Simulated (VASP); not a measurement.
# ZnPt (P4/mmm) in VASP: a series of runs

Runs on ZnPt. Level: PBEsol. Tasks: single point.

Everything below comes from runs of VASP 6.6.1. Logs are shortened: lines on timing, memory, paths and dates and some standing lists are left out, and cuts for length are marked.

## 1. The structure

Symmetry: P4/mmm, No. 123, tetragonal system. The conventional cell has a = 2.864 Å, b = 2.864 Å, c = 3.510 Å, α = 90.00°, β = 90.00°, γ = 90.00°. Zn (site symmetry 4/mmm) has 8 Pt at 2.68 Å and 4 Zn at 2.86 Å as nearest neighbours. Around Pt (site symmetry 4/mmm) lie 8 Zn at 2.68 Å and 4 Pt at 2.86 Å.

## 2. Single point, PBEsol

Contents of INCAR:

```
PREC = Accurate
ENCUT = 520
EDIFF = 1E-6
ISMEAR = -1
SIGMA = 0.15
LREAL = F
LASPH = T
NELM = 80
ALGO = Normal
ISIF = 2
LWAVE = F
LCHARG = F
GGA = PS
NBANDS = 18
```

Contents of KPOINTS:

```
Automatic mesh
0
Gamma
  3 3 2
```

Contents of POSCAR:

```
ZnPt
1.0
    2.8640000000      0.0000000000      0.0000000000
    0.0000000000      2.8640000000      0.0000000000
    0.0000000000      0.0000000000      3.5100000000
Zn Pt
1 1
Direct
    0.5000000000      0.5000000000      0.5000000000
    0.0000000000      0.0000000000      0.0000000000
```

Potentials or basis: VASP PAW PBE potentials, release 64 (Zn, Pt).

The run is started by

```sh
> cat potpaw_PBE.64/Zn/POTCAR potpaw_PBE.64/Pt/POTCAR > POTCAR
> mpirun -np 1 vasp_std > vasp.out
```

OUTCAR:

```text
PREC = Accurate
   ENCUT = 520
   EDIFF = 1E-6
   ISMEAR = -1
   LREAL = F
   LASPH = T
   NELM = 80
   ISIF = 2
   GGA = PS

 ion  position               nearest neighbor table
   1  0.500  0.500  0.500-   2 2.68   2 2.68   2 2.68   2 2.68   2 2.68   2 2.68   2 2.68   2 2.68

   2  0.000  0.000  0.000-   1 2.68   1 2.68   1 2.68   1 2.68   1 2.68   1 2.68   1 2.68   1 2.68

  LATTYP: Found a simple tetragonal cell.
 ALAT       =     2.8640000000
 C/A-ratio  =     1.2255586592

  Lattice vectors:

 A1 = (   2.8640000000,   0.0000000000,   0.0000000000)
 A2 = (   0.0000000000,   2.8640000000,   0.0000000000)
 A3 = (   0.0000000000,   0.0000000000,   3.5100000000)

Analysis of symmetry for initial positions (statically):
=====================================================================
 Subroutine PRICEL returns:
 Original cell was already a primitive cell.

 Routine SETGRP: Setting up the symmetry group for a
 simple tetragonal supercell.

 Subroutine GETGRP returns: Found 16 space group operations
 (whereof 16 operations were pure point group operations)
 out of a pool of 16 trial point group operations.

The static configuration has the point symmetry D_4h.

Analysis of symmetry for dynamics (positions and initial velocities):
=====================================================================
 Subroutine PRICEL returns:
 Original cell was already a primitive cell.

 Routine SETGRP: Setting up the symmetry group for a
 simple tetragonal supercell.

 Subroutine GETGRP returns: Found 16 space group operations
 (whereof 16 operations were pure point group operations)
 out of a pool of 16 trial point group operations.

The dynamic configuration has the point symmetry D_4h.

 Subroutine INISYM returns: Found 16 space group operations
 (whereof 16 operations are pure point group operations),
 and found     1 'primitive' translations

----------------------------------------------------------------------------------------

                                     Primitive cell

  volume of cell :      28.7908

  direct lattice vectors                    reciprocal lattice vectors
[... 60 lines left out ...]
   ISTART =      0    job   : 0-new  1-cont  2-samecut
   ICHARG =      2    charge: 1-file 2-atom 10-const
   ISPIN  =      1    spin polarized calculation?
   LNONCOLLINEAR =      F non collinear calculations
   LSORBIT =      F    spin-orbit coupling
   LASPH  =      T    aspherical Exc in radial PAW
   ENCUT  =  520.0 eV  38.22 Ry    6.18 a.u.   5.33  5.33  6.53*2*pi/ulx,y,z
   NELM   =     80;   NELMIN=  2; NELMDL= -5     # of ELM steps
   EDIFF  = 0.1E-05   stopping-criterion for ELM
   LREAL  =      F    real-space projection
   EDIFFG = 0.1E-04   stopping-criterion for IOM
   NSW    =      0    number of steps for IOM
   IBRION =     -1    ionic relax: 0-MD 1-quasi-New 2-CG
   NFREE  =      0    steps in history (QN), initial steepest desc. (CG)
   ISIF   =      2    stress and relaxation
   ISYM   =      2    0-nonsym 1-usesym 2-fastsym
   POTIM  = 0.5000    time-step for ionic-motion
   TEBEG  =    0.0;   TEEND  =   0.0 temperature during run
   PSTRESS=    0.0 pullay stress
   NELECT =      22.0000    total number of electrons
   NUPDOWN=      -1.0000    fix difference up-down
   EMIN   =  10.00;   EMAX   =-10.00  energy-range for DOS
   EFERMI =   0.00;   METHOD = LEGACY
   ISMEAR =    -1;   SIGMA  =   0.15  broadening in eV -4-tet -1-fermi 0-gaus
   EFERMI_NEDOS =   21; number of points for ismear=-14 and -15
   IALGO  =     38    algorithm
   IMIX   =      4    mixing-type and parameters
     AMIX     =   0.40;   BMIX     =  1.00
     AMIX_MAG =   1.60;   BMIX_MAG =  1.00
  volume/ion in A,a.u.               =      14.40        97.14
  Fermi-wavevector in a.u.,A,eV,Ry     =   1.496688  2.828331 30.478080  2.240076
  Thomas-Fermi vector in A             =   2.608673
   LORBIT       =      0    0 simple, 1 ext, 2 COOP (PROOUT), +10 PAW based schemes
   GGA     = PS    functional components
   LHFCALC =     F    Hartree Fock is set to
   AEXX    =    0.0000 exact exchange contribution
   IVDW    =     0    specifies the selected vdW correction
   LEPSILON=     F    determine dielectric tensor
   LRPA    =     F    only Hartree local field effects (RPA)
 non-spin polarized calculation
  energy-cutoff  :      520.00
  volume of cell :       28.79
 maximum number of plane-waves:       781
 NGX is ok and might be reduce to    24
   NGX = 11   NGY = 11   NGZ = 13

 number of electron      22.0000008 magnetization

 Free energy of the ion-electron system (eV)
  ---------------------------------------------------
  ext. energy  EPLUGINS =         0.00000000
  ---------------------------------------------------
  free energy    TOTEN  =        -9.60817154 eV

  energy without entropy =       -9.55814171  energy(sigma->0) =       -9.58315663

 E-fermi :   6.4501     XC(G=0): -12.9662

 val. band max:        6.3626300704   @ k =   0.0000   0.0000   0.0000
 cond. band min:       7.5453464977   @ k =   0.3333   0.3333   0.5000
 fundamental gap:      1.1827164273
 Fermi energy:         6.4500622522

 k-point     1 :       0.0000    0.0000    0.0000
  band No.  band energies     occupation
      1      -3.2004      2.00000
      2      -0.5994      2.00000
      3      -0.5692      2.00000
      4       0.1515      2.00000
      5       0.1515      2.00000
      6       0.3644      2.00000
[... 103 lines left out ...]
      5       0.3714      2.00000
      6       1.5265      2.00000
[... 10 lines left out ...]
     17      19.1768      0.00000
     18      22.3208      0.00000

------------------------ aborting loop because EDIFF is reached ----------------------------------------

  FORCE on cell =-STRESS in cart. coord.  units (eV):
  Direction    XX          YY          ZZ          XY          YZ          ZX
  --------------------------------------------------------------------------------------
  -------------------------------------------------------------------------------------
  Total       -1.0725574     -1.0725574     -0.2978417      0.0000000      0.0000000      0.0000000
  in kB      -59.6867584    -59.6867584    -16.5745968      0.0000000      0.0000000      0.0000000
  external PRESSURE =     -45.3160379 kB  Pullay stress =       0.0000000 kB

 VOLUME and BASIS-vectors are now :
 -----------------------------------------------------------------------------
  energy-cutoff  :      520.00
  volume of cell :       28.79
      direct lattice vectors                 reciprocal lattice vectors
     2.864000000  0.000000000  0.000000000     0.349162011  0.000000000  0.000000000
     0.000000000  2.864000000  0.000000000     0.000000000  0.349162011  0.000000000
     0.000000000  0.000000000  3.510000000     0.000000000  0.000000000  0.284900285

 POSITION                                       TOTAL-FORCE (eV/Angst)
 -----------------------------------------------------------------------------------
      1.43200      1.43200      1.75500         0.000000      0.000000      0.000000
      0.00000      0.00000      0.00000         0.000000      0.000000      0.000000
 -----------------------------------------------------------------------------------
    total drift:                                0.000000      0.000000     -0.000000

  FREE ENERGIE OF THE ION-ELECTRON SYSTEM (eV)
  ---------------------------------------------------
  free  energy   TOTEN  =        -9.6081715441 eV

  energy  without entropy=       -9.5581417088  energy(sigma->0) =       -9.58315663
```

OSZICAR:

```text
N       E                     dE             d eps       ncg     rms          rms(c)
DAV:   1     0.123278390904E+03    0.12328E+03   -0.11155E+04   224   0.166E+03
DAV:   2    -0.450508202357E+01   -0.12778E+03   -0.12127E+03   218   0.302E+02
DAV:   3    -0.999809844875E+01   -0.54930E+01   -0.54481E+01   232   0.660E+01
DAV:   4    -0.100468542882E+02   -0.48756E-01   -0.48737E-01   232   0.558E+00
DAV:   5    -0.100474984167E+02   -0.64413E-03   -0.64412E-03   220   0.709E-01    0.975E+00
DAV:   6    -0.965742655403E+01    0.39007E+00   -0.94627E-01   252   0.256E+01    0.542E+00
DAV:   7    -0.961941598440E+01    0.38011E-01   -0.12394E-01   258   0.508E+00    0.206E+00
DAV:   8    -0.960922129637E+01    0.10195E-01   -0.18018E-02   256   0.361E+00    0.725E-01
DAV:   9    -0.960819203430E+01    0.10293E-02   -0.29937E-03   270   0.953E-01    0.770E-02
DAV:  10    -0.960817630905E+01    0.15725E-04   -0.14281E-04   244   0.104E-01    0.274E-02
DAV:  11    -0.960817172036E+01    0.45887E-05   -0.29907E-05   258   0.845E-02    0.446E-03
DAV:  12    -0.960817154413E+01    0.17624E-06   -0.12696E-06   126   0.166E-02
   1 F= -.96081715E+01 E0= -.95831566E+01  d E =-.500298E-01
```

stdout:

```text
POSCAR found type information on POSCAR ZnPt
 POSCAR found :  2 types and       2 ions
 scaLAPACK will be used
 -----------------------------------------------------------------------------
|                                                                             |
|                                                                             |
|     You enforced a specific xc type in the INCAR file but a different       |
|     I HOPE YOU KNOW WHAT YOU ARE DOING!                                     |
|                                                                             |
 -----------------------------------------------------------------------------

 LDA part: xc-table for (Slater+PW92), standard interpolation
 POSCAR, INCAR and KPOINTS ok, starting setup
 FFT: planning ... GRIDC
 FFT: planning ... GRID_SOFT
 FFT: planning ... GRID
 WAVECAR not read
 entering main loop
```

Run time: 8.8 s. Hardware: 1 thread of AMD EPYC 7R43 (Zen 3), shared host; peak memory 0.11 GiB.

Results:

```
Free energy            : -9.6082 eV
Pressure               : -4.5 GPa
Band gap on the k mesh : none (metal or under the smearing width)
```

Levels at points of the mesh, in eV from the Fermi level:
```
           k point  band 7  band 8  band 9  band 10  band 11  band 12  band 13  band 14  band 15  band 16
(0.00, 0.00, 0.00)   -3.74   -3.11   -0.58    -0.58    -0.09     3.17     9.09     9.09     9.65    15.86
(0.00, 0.00, 0.50)   -5.25   -4.04   -1.48    -1.48    -0.95    -0.15    13.08    14.43    14.43    14.74
```

Caveat: the k mesh is coarse (spacing up to 0.90 Å⁻¹), so the values aren't converged; the PAW data sets were made with another functional, which shifts forces and pressure a little. Spin-orbit coupling is left out, which matters for the levels of Pt.

## 3. Single point, PBEsol

Contents of INCAR:

```
PREC     = Accurate       # precision mode
ENCUT    = 520            # plane-wave cutoff, eV
EDIFF    = 1E-7           # SCF threshold, eV
ISMEAR   = -1             # smearing method
SIGMA    = 0.15           # smearing width, eV
LREAL    = False          # projectors in reciprocal space
LASPH    = True           # aspherical terms in the spheres
NELM     = 100            # most SCF steps
ALGO     = Normal         # electronic algorithm
ISIF     = 2              # what is computed and relaxed
LWAVE    = False          # write WAVECAR
LCHARG   = True           # write CHGCAR
GGA      = PS             # functional
LELF     = True           # ELF
LVHAR    = True         
NBANDS   = 18             # bands
```

Contents of KPOINTS:

```
regular mesh
0
Gamma
  4 4 3
```

POSCAR is that of step 2.

Potentials or basis: VASP PAW PBE potentials, release 64 (Zn, Pt).

The run is started by

```sh
> cat potpaw_PBE.64/Zn/POTCAR potpaw_PBE.64/Pt/POTCAR > POTCAR
> mpirun -np 1 vasp_std > vasp.out
```

OUTCAR:

```text
PREC = Accurate
   ENCUT = 520
   EDIFF = 1E-7
   ISMEAR = -1
   LREAL = False
   LASPH = True
   NELM = 100
   ISIF = 2
   GGA = PS

 ion  position               nearest neighbor table
   1  0.500  0.500  0.500-   2 2.68   2 2.68   2 2.68   2 2.68   2 2.68   2 2.68   2 2.68   2 2.68

   2  0.000  0.000  0.000-   1 2.68   1 2.68   1 2.68   1 2.68   1 2.68   1 2.68   1 2.68   1 2.68

  LATTYP: Found a simple tetragonal cell.
 ALAT       =     2.8640000000
 C/A-ratio  =     1.2255586592

  Lattice vectors:

 A1 = (   2.8640000000,   0.0000000000,   0.0000000000)
 A2 = (   0.0000000000,   2.8640000000,   0.0000000000)
 A3 = (   0.0000000000,   0.0000000000,   3.5100000000)

Analysis of symmetry for initial positions (statically):
=====================================================================
 Subroutine PRICEL returns:
 Original cell was already a primitive cell.

 Routine SETGRP: Setting up the symmetry group for a
 simple tetragonal supercell.

[... 148 lines left out ...]
  ext. energy  EPLUGINS =         0.00000000
  ---------------------------------------------------
  free energy    TOTEN  =        -9.61380663 eV

  energy without entropy =       -9.55075372  energy(sigma->0) =       -9.58228017

 E-fermi :   7.5568     XC(G=0): -12.9752

 val. band max:        7.5445826598   @ k =   0.5000   0.0000   0.3333
 cond. band min:       8.2319796164   @ k =   0.5000   0.2500   0.3333
 fundamental gap:      0.6873969566
 Fermi energy:         7.5567622559

 k-point     1 :       0.0000    0.0000    0.0000
  band No.  band energies     occupation
      1      -3.1922      2.00000
      2      -0.4513      2.00000
      3      -0.3828      2.00000
      4       0.3662      2.00000
      5       0.3662      2.00000
      6       0.6154      2.00000
[... 229 lines left out ...]
      5       0.8959      2.00000
      6       1.7751      2.00000
[... 10 lines left out ...]
     17      16.0121      0.00000
     18      16.8345      0.00000

------------------------ aborting loop because EDIFF is reached ----------------------------------------

  FORCE on cell =-STRESS in cart. coord.  units (eV):
  Direction    XX          YY          ZZ          XY          YZ          ZX
  --------------------------------------------------------------------------------------
  -------------------------------------------------------------------------------------
  Total       -1.2691006     -1.2691006     -0.4255143      0.0000000     -0.0000000      0.0000000
  in kB      -70.6241923    -70.6241923    -23.6794468      0.0000000     -0.0000000      0.0000000
  external PRESSURE =     -54.9759438 kB  Pullay stress =       0.0000000 kB

 VOLUME and BASIS-vectors are now :
 -----------------------------------------------------------------------------
  energy-cutoff  :      520.00
  volume of cell :       28.79
      direct lattice vectors                 reciprocal lattice vectors
     2.864000000  0.000000000  0.000000000     0.349162011  0.000000000  0.000000000
     0.000000000  2.864000000  0.000000000     0.000000000  0.349162011  0.000000000
     0.000000000  0.000000000  3.510000000     0.000000000  0.000000000  0.284900285

 POSITION                                       TOTAL-FORCE (eV/Angst)
 -----------------------------------------------------------------------------------
      1.43200      1.43200      1.75500         0.000000      0.000000      0.000000
      0.00000      0.00000      0.00000         0.000000      0.000000      0.000000
 -----------------------------------------------------------------------------------
    total drift:                                0.000000      0.000000     -0.000000

  FREE ENERGIE OF THE ION-ELECTRON SYSTEM (eV)
  ---------------------------------------------------
  free  energy   TOTEN  =        -9.6138066312 eV

  energy  without entropy=       -9.5507537169  energy(sigma->0) =       -9.58228017
```

OSZICAR:

```text
N       E                     dE             d eps       ncg     rms          rms(c)
DAV:   1     0.121932966386E+03    0.12193E+03   -0.11114E+04   440   0.166E+03
DAV:   2    -0.460792977272E+01   -0.12654E+03   -0.12018E+03   436   0.309E+02
DAV:   3    -0.100629274330E+02   -0.54550E+01   -0.54108E+01   466   0.673E+01
DAV:   4    -0.101105369127E+02   -0.47609E-01   -0.47596E-01   480   0.555E+00
DAV:   5    -0.101111142017E+02   -0.57729E-03   -0.57728E-03   472   0.666E-01    0.104E+01
DAV:   6    -0.966039332853E+01    0.45072E+00   -0.11058E+00   496   0.174E+01    0.529E+00
DAV:   7    -0.962442087715E+01    0.35972E-01   -0.36237E-02   608   0.358E+00    0.253E+00
DAV:   8    -0.961412097213E+01    0.10300E-01   -0.15647E-02   506   0.157E+00    0.229E-01
DAV:   9    -0.961381714589E+01    0.30383E-03   -0.76290E-04   560   0.829E-01    0.808E-02
DAV:  10    -0.961380637840E+01    0.10767E-04   -0.12607E-04   464   0.978E-02    0.144E-02
DAV:  11    -0.961380651345E+01   -0.13505E-06   -0.47675E-06   478   0.329E-02    0.526E-03
DAV:  12    -0.961380663589E+01   -0.12245E-06   -0.34528E-07   460   0.160E-02    0.750E-04
DAV:  13    -0.961380663118E+01    0.47103E-08   -0.49857E-08   234   0.408E-03
   1 F= -.96138066E+01 E0= -.95822802E+01  d E =-.630529E-01
```

Wall time 13 s (1 thread of AMD EPYC 7R43 (Zen 3), shared host); peak memory 0.11 GiB.

Results:

```yaml
Free_energy: -9.6138 eV
Pressure: -5.5 GPa
Band_gap_on_the_k_mesh: none (metal or under the smearing width)
```

Caveat: the k mesh is coarse (spacing up to 0.60 Å⁻¹), so the values aren't converged; the PAW data sets were made with another functional, which shifts forces and pressure a little. The run has no spin-orbit coupling, so splittings on Pt are missing.

## 4. Single point, PBEsol

Contents of INCAR:

```
  PREC = Accurate
  ENCUT = 520
  EDIFF = 1E-6
  ISMEAR = -1
  SIGMA = 0.15
  LREAL = F
  LASPH = T
  NELM = 80
  ALGO = Normal
  ISIF = 2
  LWAVE = F
  LCHARG = T
  GGA = PS
  LELF = T
  LVHAR = T
  NBANDS = 18
```

Contents of KPOINTS:

```
Automatic mesh
0
Gamma
  5 5 4
```

POSCAR is that of step 3.

The run is started by

```sh
> cat potpaw_PBE.64/Zn/POTCAR potpaw_PBE.64/Pt/POTCAR > POTCAR
> mpirun -np 1 vasp_std > vasp.out
```

Run time: 15 s. Hardware: 1 thread of AMD EPYC 7R43 (Zen 3), shared host; peak memory 0.11 GiB.

It converged, with:

- Free energy: -9.6666 eV
- Pressure: -5.0 GPa
- Band gap on the k mesh: none (metal or under the smearing width)

Stress tensor (GPa, compression positive):
```
-4.58  0.00  0.00
 0.00 -4.58  0.00
 0.00  0.00 -5.82
```

Levels at points of the mesh, in eV from the Fermi level:
| k point | band 7 | band 8 | band 9 | band 10 | band 11 | band 12 | band 13 | band 14 | band 15 | band 16 |
| --- | --- | --- | --- | --- | --- | --- | --- | --- | --- | --- |
| (0.00, 0.00, 0.00) | -4.50 | -3.91 | -1.43 | -1.43 | -0.85 | 2.44 | 8.37 | 8.37 | 8.89 | 15.14 |
| (0.00, 0.00, 0.50) | -5.91 | -4.83 | -2.33 | -2.33 | -1.84 | -0.91 | 12.37 | 13.70 | 13.70 | 14.00 |

Caveat: the k mesh is coarse (spacing up to 0.45 Å⁻¹), so the values aren't converged; the PAW data sets were made with another functional, which shifts forces and pressure a little.

[end of part 1 of 2]
